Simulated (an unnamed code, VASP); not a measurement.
# SnS2 in two plane-wave programs, part 2 of 2

Wanted: the spread between two codes on one cell, functional and k mesh. Of the first pair: The structure shown is the start of the unnamed-code relaxation below; VASP solves that cell, so the two are compared at the walk's first step.

VASP 6.6.1 and the unnamed code.

So far: Set-up; the unnamed code: relaxation, revPBE; VASP: single point, revPBE, start cell, pair 1.

## Step 3: VASP: single point, revPBE, start cell, pair 1 (continued)

Level of this step: revPBE; plane waves and PAW (Sn_d, S) (VASP).

Numbers of over 12 decimals in the logs are rounded to 6 here.

OUTCAR, selected parts (step 3):

```text
ion  position               nearest neighbor table
   1  0.000  0.500  0.317-   2 2.36   2 2.36   3 2.36   3 2.36
   2  0.000  0.000  0.366-   1 2.36   1 2.36
   3  0.500  0.500  0.267-   1 2.36   1 2.36

  LATTYP: Found a simple tetragonal cell.
 ALAT       =     3.6680580000
 C/A-ratio  =     8.0999695207

 Subroutine GETGRP returns: Found  8 space group operations
 (whereof  4 operations were pure point group operations)

The static configuration has the point symmetry C_2v.
 The point group associated with its full space group is D_2d.

 Found     10 irreducible k-points:

   k-points           NKPTS =     10   k-points in BZ     NKDIM =     10   number of bands    NBANDS=     19

   dimension x,y,z NGX =    24 NGY =   24 NGZ =  196
   dimension x,y,z NGXF=    48 NGYF=   48 NGZF=  392

   ENCUT  =  400.0 eV  29.40 Ry    5.42 a.u.   5.98  5.98 48.45*2*pi/ulx,y,z

   NELECT =      26.0000    total number of electrons

 k-points in reciprocal lattice and weights: Automatic mesh
   0.00000000  0.00000000  0.00000000       0.028
   0.16666667  0.00000000  0.00000000       0.111
   0.33333333  0.00000000  0.00000000       0.111
   0.50000000  0.00000000  0.00000000       0.056
   0.16666667  0.16666667  0.00000000       0.111
   0.33333333  0.16666667  0.00000000       0.222
   0.50000000  0.16666667  0.00000000       0.111
   0.33333333  0.33333333  0.00000000       0.111
   0.50000000  0.33333333  0.00000000       0.111
   0.50000000  0.50000000  0.00000000       0.028

 dipolmoment           0.000000      0.000000      0.000008 electrons x Angstroem

 average (electrostatic) potential at core
       1-111.1197       2 -94.8928       3 -94.8928

 E-fermi :  -3.1131

 k-point     1 :       0.0000    0.0000    0.0000
  band No.  band energies     occupation
    ...
      9      -6.6448      2.00000
     10      -6.6448      2.00000
     11      -5.6925      2.00000
     12      -4.3821      2.00000
     13      -4.3821      2.00000
     14      -2.1709      0.00000
     15      -1.4792      0.00000
     16       1.3610      0.00000
     17       1.4907      0.00000
     18       1.8819      0.00000
    ...

 k-point     2 :       0.1667    0.0000    0.0000
  band No.  band energies     occupation
    ...
      9      -7.4691      2.00000
     10      -6.5351      2.00000
     11      -5.7892      2.00000
     12      -4.9140      2.00000
     13      -4.3196      2.00000
     14      -1.8280      0.00000
     15      -0.3465      0.00000
     16       1.1205      0.00000
     17       1.7868      0.00000
     18       2.1346      0.00000
    ...

 k-point     3 :       0.3333    0.0000    0.0000
  band No.  band energies     occupation
    ...
      9      -7.8979      2.00000
     10      -6.3303      2.00000
     11      -6.3006      2.00000
     12      -5.3757      2.00000
     13      -4.1843      2.00000
     14      -1.7162      0.00000
     15       0.5588      0.00000
     16       1.3234      0.00000
     17       1.9072      0.00000
     18       2.5866      0.00000
    ...

  Total        3.7850850      3.7850850      4.0070761      0.0000000      0.0000000      0.0000000
  in kB       15.1703030     15.1703030     16.0600246      0.0000000      0.0000000      0.0000000
  external PRESSURE =      15.4668768 kB  Pullay stress =       0.0000000 kB

  energy-cutoff  :      400.00
  volume of cell :      399.75
      direct lattice vectors                 reciprocal lattice vectors
     3.668058000  0.000000000  0.000000000     0.272623824  0.000000000  0.000000000
     0.000000000  3.668058000  0.000000000     0.000000000  0.272623824  0.000000000
     0.000000000  0.000000000 29.711158000     0.000000000  0.000000000  0.033657389

 POSITION                                       TOTAL-FORCE (eV/Angst)
 -----------------------------------------------------------------------------------
      0.00000      1.83403      9.40499         0.000000      0.000000     -0.000000
      0.00000      0.00000     10.88278         0.000000      0.000000      1.366166
      1.83403      1.83403      7.92720         0.000000      0.000000     -1.366166
 -----------------------------------------------------------------------------------
    total drift:                               -0.000000      0.000000      0.000882

  FREE ENERGIE OF THE ION-ELECTRON SYSTEM (eV)
  ---------------------------------------------------
  free  energy   TOTEN  =       -12.0750843597 eV

  energy  without entropy=      -12.0750843590  energy(sigma->0) =      -12.07508436

 vacuum level on the upper side and lower side of the slab         1.887         1.887

 total charge
# of ion       s       p       d       tot
------------------------------------------
    1        1.059   1.239  10.156  12.454
    2        1.357   2.392   0.000   3.749
    3        1.357   2.392   0.000   3.749
--------------------------------------------------
tot          3.773   6.024  10.156  19.953

[... 3 further parts left out ...]
```

## Step 4: Side by side

Known differences besides the potentials themselves: the unnamed code cuts the interaction across the vacuum, VASP repeats the sheet with a dipole correction (LDIPOL); the cutoff is 420 eV in the unnamed code and 400 eV in VASP; the unnamed code makes its cores anew for this functional, VASP keeps those of its PBE data sets. Total energies have different zeros and are not compared.

Forces (eV/Å; atoms numbered as in POSCAR):

```tsv
atom	unnamed code x, y, z	VASP x, y, z
Sn1	0.000, 0.000, 0.000	0.000, 0.000, 0.000
S2	0.000, 0.000, 1.405	0.000, 0.000, 1.366
S3	0.000, 0.000, -1.405	0.000, 0.000, -1.366
```

The forces differ by 19 meV/Å r.m.s., which is 2.9 % of the r.m.s. force of 0.644 eV/Å (both taken over all components). Where the cell holds vacuum, a pressure given here is an average over it and none of the material.

## Step 5: unnamed code: relaxation, revPBE

This run makes the geometry at which the two programs are then compared.

The structure compared here is the end of the unnamed-code relaxation.

This is the run of step 2 again, met here at its other cell.

## Step 6: VASP: single point, revPBE, relaxed cell, pair 2

The same cell, functional, mesh and smearing now go to VASP, with its own data sets.

File INCAR:

```
SYSTEM = SnS2
PREC = Accurate
ENCUT = 400
EDIFF = 1E-06
NELM = 120
ISMEAR = -1
SIGMA = 0.05
LREAL = .FALSE.
ALGO = Normal
GGA = RE
NBANDS = 19
LORBIT = 11
LWAVE = .FALSE.
LCHARG = .FALSE.
ISIF = 2
LDIPOL = .TRUE.
IDIPOL = 3
DIPOL = 0.5 0.5 0.317
LVHAR = .TRUE.
LASPH = .TRUE.
GGA_COMPAT = .FALSE.
EFERMI = MIDGAP
NELMDL = -8
```

File POSCAR:

```
SnS2
1.0
    3.8237030920      0.0000000000      0.0000000000
    0.0000000000      3.8237030920      0.0000000000
    0.0000000000      0.0000000000     29.7111584547
Sn S
1 2
Direct
    0.0000000000      0.5000000000      0.3165472590
    0.0000000000      0.0000000000      0.3682452905
    0.5000000000      0.5000000000      0.2648492275
```

File KPOINTS:

```
Automatic mesh
0
Gamma
6 6 1
0 0 0
```

PAW data sets: Sn_d and S (PBE family, release 64).

Started as:

```console
mpirun -np 1 vasp_std
```

The program printed:

```text
[banner, memory and clock lines left out]
running    1 mpi-ranks, on    1 nodes
[...]
[... a notice as in an earlier step ...]

 LDA part: xc-table for (Slater+PW92), standard interpolation
 POSCAR, INCAR and KPOINTS ok, starting setup
[...]
entering main loop
       N       E                     dE             d eps       ncg     rms          rms(c)
DAV:   1     0.169199210151E+03    0.16920E+03   -0.92683E+03   460   0.828E+02
DAV:   2     0.969726496901E+01   -0.15950E+03   -0.15538E+03   508   0.210E+02
DAV:   3    -0.124077549464E+02   -0.22105E+02   -0.22043E+02   482   0.853E+01
DAV:   4    -0.130107238448E+02   -0.60297E+00   -0.60247E+00   509   0.183E+01
[...]
DAV:  13    -0.122965643988E+02    0.12559E-04   -0.63557E-04   586   0.232E-01    0.857E-02
DAV:  14    -0.122967644628E+02   -0.20006E-03   -0.59927E-04   482   0.125E-01    0.172E-02
DAV:  15    -0.122967646979E+02   -0.23515E-06   -0.97542E-06   598   0.216E-02
   1 F= -.12296765E+02 E0= -.12296765E+02  d E =-.675330E-07
```

OUTCAR, selected parts (step 6):

```text
  Total       -0.0365088     -0.0365088     -0.0345802      0.0000000      0.0000000      0.0000000
  in kB       -0.1346545     -0.1346545     -0.1275413      0.0000000      0.0000000      0.0000000
  external PRESSURE =      -0.1322834 kB  Pullay stress =       0.0000000 kB

 POSITION                                       TOTAL-FORCE (eV/Angst)
 -----------------------------------------------------------------------------------
      0.00000      1.91185      9.40499         0.000000      0.000000      0.000000
      0.00000      0.00000     10.94099         0.000000      0.000000     -0.020096
      1.91185      1.91185      7.86898         0.000000      0.000000      0.020096
 -----------------------------------------------------------------------------------
    total drift:                               -0.000000      0.000000     -0.000151

  FREE ENERGIE OF THE ION-ELECTRON SYSTEM (eV)
  ---------------------------------------------------
  free  energy   TOTEN  =       -12.2967646979 eV

  energy  without entropy=      -12.2967646304  energy(sigma->0) =      -12.29676466

[... 1 part as in an earlier step ...]

[... 2 further parts left out ...]
[key lines of the parts left out:]
E-fermi :  -3.6135
```

## Step 7: Side by side

The two programs side by side:

```tsv
quantity	unnamed code	VASP	difference
gap on the k mesh (eV)	1.434	1.466	-0.032
```

The largest component of a force difference here is 22 meV/Å. A gap on the mesh is an upper bound, since the band edges may lie between its points. Where the cell holds vacuum, a pressure given here is an average over it and none of the material.

## Step 8: What came out

```json
{
 "r.m.s. force difference (single point, revPBE, start cell, pair 1)": "2.9 % of the r.m.s. force",
 "difference in gap on the k mesh (single point, revPBE, relaxed cell, pair 2)": "-0.032 eV",
 "r.m.s. force difference (single point, revPBE, relaxed cell, pair 2)": "10 meV/Å"
}
```

What this shows: The r.m.s. force difference is 2.9 % of the r.m.s. force (single point, revPBE, start cell, pair 1), at about the 3 % picked in this series as the mark of a large difference. Such differences can come from data sets, numerical settings and the points named under the comparisons, not from the functional's error against experiment.

[Lines on the potential files, build, host, timing and source positions are cut from VASP's logs without a mark.]

[Logs are printed without paths, hosts, clocks, repeated set-up lines and the standing remarks that a program may print on its own settings, such as how far it seeks lower states.]

[Hosts, paths, dates, database ids (printed as entryN), source tags and the programs' standing remarks are cut or masked in the printed files.]

[VASP runs that did not converge can be left out without a line of their own.]
